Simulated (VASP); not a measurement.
# LuZr (P-6m2) in VASP: single point with r2SCAN

Aim: the single point of LuZr with r2SCAN.

Program: VASP 6.6.1. These are calculated values, not measurements. Logs are shortened: lines on timing, memory, paths and dates and some standing lists are left out, and cuts for length are marked.

### Step 1. The cell of the first run

The structure is hexagonal, space group P-6m2 (No. 187). Conventional cell: a = 3.372 Å, b = 3.372 Å, c = 5.261 Å, α = 90.00°, β = 90.00°, γ = 120.00°. Within 4.3 Å of Lu (site symmetry -6m2) lie 6 Zr at 3.27 Å and 6 Lu at 3.37 Å. Zr (site symmetry -6m2) has 6 Lu at 3.27 Å and 6 Zr at 3.37 Å within 4.3 Å.

### Step 2. Single point, r2SCAN, collinear spin

POSCAR

```
LuZr
1.0
    3.3717317774      0.0000000000      0.0000000000
   -1.6858658887      2.9200053740      0.0000000000
    0.0000000000      0.0000000000      5.2614719100
Lu Zr
1 1
Direct
    0.0000000000      0.0000000000      0.0000000000
    0.3333333333      0.6666666667      0.5000000000
```

INCAR.step1

```
ALGO = Normal ; EDIFF = 1E-5
ENCUT = 660 ; GGA = PE
GGA_COMPAT = False ; ISMEAR = -1
ISPIN = 2 ; LASPH = True
LCHARG = False ; LMAXMIX = 4
LREAL = False ; LWAVE = True
MAGMOM = 0 0.6 ; NBANDS = 30
NELM = 200 ; NUPDOWN = 0.6
PREC = Accurate ; SIGMA = 0.05
```

INCAR.step2

```
ALGO = Normal ; EDIFF = 1E-6
ENCUT = 660 ; GGA_COMPAT = False
ISIF = 2 ; ISMEAR = -1
ISPIN = 2 ; ISTART = 1
LASPH = True ; LCHARG = True
LELF = True ; LMAXMIX = 4
LMIXTAU = True ; LORBIT = 11
LREAL = False ; LVHAR = True
LWAVE = False ; MAGMOM = 0 0.6
METAGGA = R2SCAN ; NBANDS = 30
NELM = 200 ; NUPDOWN = 0.6
PREC = Accurate ; SIGMA = 0.05
```

KPOINTS

```
k-points
0
Gamma
  10 10 6
```

Potentials or basis: VASP PAW PBE potentials, release 64 (Lu, Zr_sv).

Run with:

```bash
> cat potpaw_PBE.64/Lu/POTCAR potpaw_PBE.64/Zr_sv/POTCAR > POTCAR
> cp INCAR.step1 INCAR
> mpirun -np 1 vasp_std > vasp.out
> cp INCAR.step2 INCAR
> mpirun -np 1 vasp_std > vasp.out
```

OUTCAR:

```text
EDIFF = 1E-6
   ENCUT = 660
   ISIF = 2
   ISMEAR = -1
   ISPIN = 2
   ISTART = 1
   LASPH = True
   LORBIT = 11
   LREAL = False
   METAGGA = R2SCAN
   NELM = 200
   NUPDOWN = 0.6
   PREC = Accurate

 ion  position               nearest neighbor table
   1  0.000  0.000  0.000-   2 3.27   2 3.27   2 3.27   2 3.27   2 3.27   2 3.27
   2  0.333  0.667  0.500-   1 3.27   1 3.27   1 3.27   1 3.27   1 3.27   1 3.27

  LATTYP: Found a hexagonal cell.
 ALAT       =     3.3717317774
 C/A-ratio  =     1.5604657361

  Lattice vectors:

 A1 = (   3.3717317774,   0.0000000000,   0.0000000000)
 A2 = (  -1.6858658887,   2.9200053740,   0.0000000000)
 A3 = (   0.0000000000,   0.0000000000,   5.2614719100)

Analysis of symmetry for initial positions (statically):
=====================================================================
 Subroutine PRICEL returns:
 Original cell was already a primitive cell.

 Routine SETGRP: Setting up the symmetry group for a
 hexagonal supercell.

 Subroutine GETGRP returns: Found 12 space group operations
 (whereof 12 operations were pure point group operations)
 out of a pool of 24 trial point group operations.

The static configuration has the point symmetry D_3h.

Analysis of symmetry for dynamics (positions and initial velocities):
=====================================================================
 Subroutine PRICEL returns:
 Original cell was already a primitive cell.

 Routine SETGRP: Setting up the symmetry group for a
 hexagonal supercell.

 Subroutine GETGRP returns: Found 12 space group operations
 (whereof 12 operations were pure point group operations)
 out of a pool of 24 trial point group operations.

The dynamic configuration has the point symmetry D_3h.

Analysis of structural, dynamic, and magnetic symmetry:
=====================================================================
 Subroutine PRICEL returns:
 Original cell was already a primitive cell.

 Routine SETGRP: Setting up the symmetry group for a
 hexagonal supercell.

 Subroutine GETGRP returns: Found 12 space group operations
 (whereof 12 operations were pure point group operations)
 out of a pool of 24 trial point group operations.

The overall configuration has the point symmetry D_3h.

 Subroutine INISYM returns: Found 12 space group operations
 (whereof 12 operations are pure point group operations),
 and found     1 'primitive' translations

----------------------------------------------------------------------------------------

                                     Primitive cell

  volume of cell :      51.8017

  direct lattice vectors                    reciprocal lattice vectors
     3.371731777  0.000000000  0.000000000     0.296583497  0.171232562  0.000000000
    -1.685865889  2.920005374  0.000000000     0.000000000  0.342465123  0.000000000
     0.000000000  0.000000000  5.261471910     0.000000000  0.000000000  0.190060884

  length of vectors
     3.371731777  3.371731777  5.261471910     0.342465123  0.342465123  0.190060884

  position of ions in fractional coordinates (direct lattice)
     0.000000000  0.000000000  0.000000000
     0.333333333  0.666666667  0.500000000

  ion indices of the primitive-cell ions
   primitive index   ion index
                 1           1
                 2           2

----------------------------------------------------------------------------------------

 KPOINTS: k-points

Automatic generation of k-mesh.
 Grid dimensions read from file:
 generate k-points for:   10   10    6

 Generating k-lattice:

  Cartesian coordinates                     Fractional coordinates (reciprocal lattice)
     0.029658350  0.017123256  0.000000000     0.100000000  0.000000000  0.000000000
     0.000000000  0.034246512  0.000000000     0.000000000  0.100000000  0.000000000
     0.000000000  0.000000000  0.031676814     0.000000000  0.000000000  0.166666667

  Length of vectors
     0.034246512  0.034246512  0.031676814

  Shift w.r.t. Gamma in fractional coordinates (k-lattice)
     0.000000000  0.000000000  0.000000000

 Subroutine IBZKPT returns following result:
 ===========================================

 Found     56 irreducible k-points:

 Following reciprocal coordinates:
            Coordinates               Weight
  0.000000  0.000000  0.000000      1.000000
  0.100000 -0.000000  0.000000      6.000000
  0.200000 -0.000000  0.000000      6.000000
  0.300000  0.000000  0.000000      6.000000
  0.400000  0.000000  0.000000      6.000000
  0.500000  0.000000  0.000000      3.000000
[... 16 lines left out ...]
  0.300000  0.100000  0.166667     24.000000
  0.400000  0.100000  0.166667     24.000000
 [... further k-points ...]
   k-points           NKPTS =     56   k-points in BZ     NKDIM =     56   number of bands    NBANDS=     30
   number of dos      NEDOS =    301   number of ions     NIONS =      2
   total plane-waves  NPLWV =  37632
   dimension x,y,z NGX =    28 NGY =   28 NGZ =   48
   dimension x,y,z NGXF=    56 NGYF=   56 NGZF=   96
   ions per type =               1   1
   NGX,Y,Z   is equivalent  to a cutoff of  13.81, 13.81, 15.17 a.u.
   NGXF,Y,Z  is equivalent  to a cutoff of  27.61, 27.61, 30.33 a.u.
 SYSTEM =  unknown system
   PREC   = accura    normal or accurate (medium, high low for compatibility)
   ISTART =      1    job   : 0-new  1-cont  2-samecut
   ICHARG =      0    charge: 1-file 2-atom 10-const
   ISPIN  =      2    spin polarized calculation?
   LNONCOLLINEAR =      F non collinear calculations
   LSORBIT =      F    spin-orbit coupling
   LASPH  =      T    aspherical Exc in radial PAW
   ENCUT  =  660.0 eV  48.51 Ry    6.96 a.u.   7.06  7.06 11.02*2*pi/ulx,y,z
   NELM   =    200;   NELMIN=  2; NELMDL=  0     # of ELM steps
   EDIFF  = 0.1E-05   stopping-criterion for ELM
   LREAL  =      F    real-space projection
   EDIFFG = 0.1E-04   stopping-criterion for IOM
   NSW    =      0    number of steps for IOM
   IBRION =     -1    ionic relax: 0-MD 1-quasi-New 2-CG
   NFREE  =      0    steps in history (QN), initial steepest desc. (CG)
   ISIF   =      2    stress and relaxation
   ISYM   =      2    0-nonsym 1-usesym 2-fastsym
   POTIM  = 0.5000    time-step for ionic-motion
   TEBEG  =    0.0;   TEEND  =   0.0 temperature during run
   PSTRESS=    0.0 pullay stress
   NELECT =      37.0000    total number of electrons
   NUPDOWN=       0.6000    fix difference up-down
   EMIN   =  10.00;   EMAX   =-10.00  energy-range for DOS
   EFERMI =   0.00;   METHOD = LEGACY
   ISMEAR =    -1;   SIGMA  =   0.05  broadening in eV -4-tet -1-fermi 0-gaus
   EFERMI_NEDOS =   21; number of points for ismear=-14 and -15
   IALGO  =     38    algorithm
   IMIX   =      4    mixing-type and parameters
     AMIX     =   0.40;   BMIX     =  1.00
     AMIX_MAG =   1.60;   BMIX_MAG =  1.00
  volume/ion in A,a.u.               =      25.90       174.79
  Fermi-wavevector in a.u.,A,eV,Ry     =   1.463392  2.765410 29.137108  2.141517
  Thomas-Fermi vector in A             =   2.579493
   LORBIT       =     11    0 simple, 1 ext, 2 COOP (PROOUT), +10 PAW based schemes
   METAGGA = R2SCAN    functional components
   LHFCALC =     F    Hartree Fock is set to
   AEXX    =    0.0000 exact exchange contribution
   IVDW    =     0    specifies the selected vdW correction
   LEPSILON=     F    determine dielectric tensor
   LRPA    =     F    only Hartree local field effects (RPA)
 spin polarized calculation
  energy-cutoff  :      660.00
  volume of cell :       51.80
 maximum number of plane-waves:      2011
   NGX = 15   NGY = 15   NGZ = 23

 number of electron      37.0000007 magnetization       0.6000000

 Free energy of the ion-electron system (eV)
  ---------------------------------------------------
  ext. energy  EPLUGINS =         0.00000000
  ---------------------------------------------------
  free energy    TOTEN  =       -60.70813566 eV

  energy without entropy =      -60.69199011  energy(sigma->0) =      -60.70006288

 E-fermi :   5.0615     XC(G=0): -11.8233

 val. band max:        5.2252185440   @ k =   0.4000   0.2000   0.5000
 cond. band min:       5.0660573195   @ k =   0.3000   0.1000   0.1667
 fundamental gap:     -0.1591612245
 Fermi energy:         5.2547858421

 spin component 1

 k-point     1 :       0.0000    0.0000    0.0000
  band No.  band energies     occupation
      1     -52.4209      1.00000
      2     -45.4118      1.00000
      3     -23.0822      1.00000
      4     -22.4777      1.00000
      5     -22.4777      1.00000
      6     -22.2084      1.00000
[... 22 lines left out ...]
     29      15.9959      0.00000
     30      17.9136      0.00000
[... 728 lines left out ...]
  band No.  band energies     occupation
      1     -52.3907      1.00000
      2     -45.3578      1.00000
      3     -22.9703      1.00000
      4     -22.8408      1.00000
      5     -22.6558      1.00000
      6     -22.6017      1.00000
[... 22 lines left out ...]
     29      14.8425      0.00000
     30      15.6814      0.00000

 [... further k-points ...]

 spin component 2

 k-point     1 :       0.0000    0.0000    0.0000
  band No.  band energies     occupation
      1     -52.3698      1.00000
      2     -45.2797      1.00000
      3     -22.9629      1.00000
      4     -22.3325      1.00000
      5     -22.3325      1.00000
      6     -22.1346      1.00000
[... 22 lines left out ...]
     29      16.2856      0.00000
     30      18.2770      0.00000
[... 728 lines left out ...]
  band No.  band energies     occupation
      1     -52.3409      1.00000
      2     -45.2270      1.00000
      3     -22.8238      1.00000
      4     -22.7035      1.00000
      5     -22.5431      1.00000
      6     -22.4719      1.00000
[... 22 lines left out ...]
     29      15.0815      0.00000
     30      15.8605      0.00000

 [... further k-points ...]

------------------------ aborting loop because EDIFF is reached ----------------------------------------

  FORCE on cell =-STRESS in cart. coord.  units (eV):
  Direction    XX          YY          ZZ          XY          YZ          ZX
  --------------------------------------------------------------------------------------
  -------------------------------------------------------------------------------------
  Total       -0.0916454     -0.0916454      0.2443804      0.0000000     -0.0000000      0.0000000
  in kB       -2.8345045     -2.8345045      7.5584544      0.0000000     -0.0000000      0.0000000
  external PRESSURE =       0.6298151 kB  Pullay stress =       0.0000000 kB

 VOLUME and BASIS-vectors are now :
 -----------------------------------------------------------------------------
  energy-cutoff  :      660.00
  volume of cell :       51.80
      direct lattice vectors                 reciprocal lattice vectors
     3.371731777  0.000000000  0.000000000     0.296583497  0.171232562  0.000000000
    -1.685865889  2.920005374  0.000000000     0.000000000  0.342465123  0.000000000
     0.000000000  0.000000000  5.261471910     0.000000000  0.000000000  0.190060884

 POSITION                                       TOTAL-FORCE (eV/Angst)
 -----------------------------------------------------------------------------------
      0.00000      0.00000      0.00000        -0.000000      0.000000      0.000000
     -0.00000      1.94667      2.63074         0.000000     -0.000000      0.000000
 -----------------------------------------------------------------------------------
    total drift:                                0.000000     -0.000000     -0.000000

  FREE ENERGIE OF THE ION-ELECTRON SYSTEM (eV)
  ---------------------------------------------------
  free  energy   TOTEN  =       -60.7081356554 eV

  energy  without entropy=      -60.6919901067  energy(sigma->0) =      -60.70006288

 total charge

# of ion       s       p       d       f       tot
--------------------------------------------------
    1        2.329   6.066   0.833  13.961  23.189
    2        2.215   5.959   1.523   0.000   9.696
--------------------------------------------------
tot          4.544  12.024   2.356  13.961  32.886

 magnetization (x)

# of ion       s       p       d       f       tot
--------------------------------------------------
    1        0.004   0.022   0.096   0.004   0.125
    2        0.002   0.014   0.157   0.000   0.173
--------------------------------------------------
tot          0.005   0.037   0.253   0.004   0.299
```

Wall time 7.2 min (1 thread of Intel Xeon 6975P-C (Granite Rapids), shared host); peak memory 0.38 GiB.

What came out:

```
Free energy                                           : -60.7081 eV
Pressure                                              : 0.1 GPa
Net moment                                            : 0.60 μB per cell
Site moments                                          : Lu +0.12; Zr +0.17 μB
Valence electrons inside the program's atomic spheres : Lu 23.19; Zr 9.70
```

Caveat: the PAW data sets were made with another functional, which shifts forces and pressure a little; spin-orbit coupling is left out, which moves the levels of the heavy elements; the total moment is fixed, so each spin has its own Fermi level and the state may be an excited one.
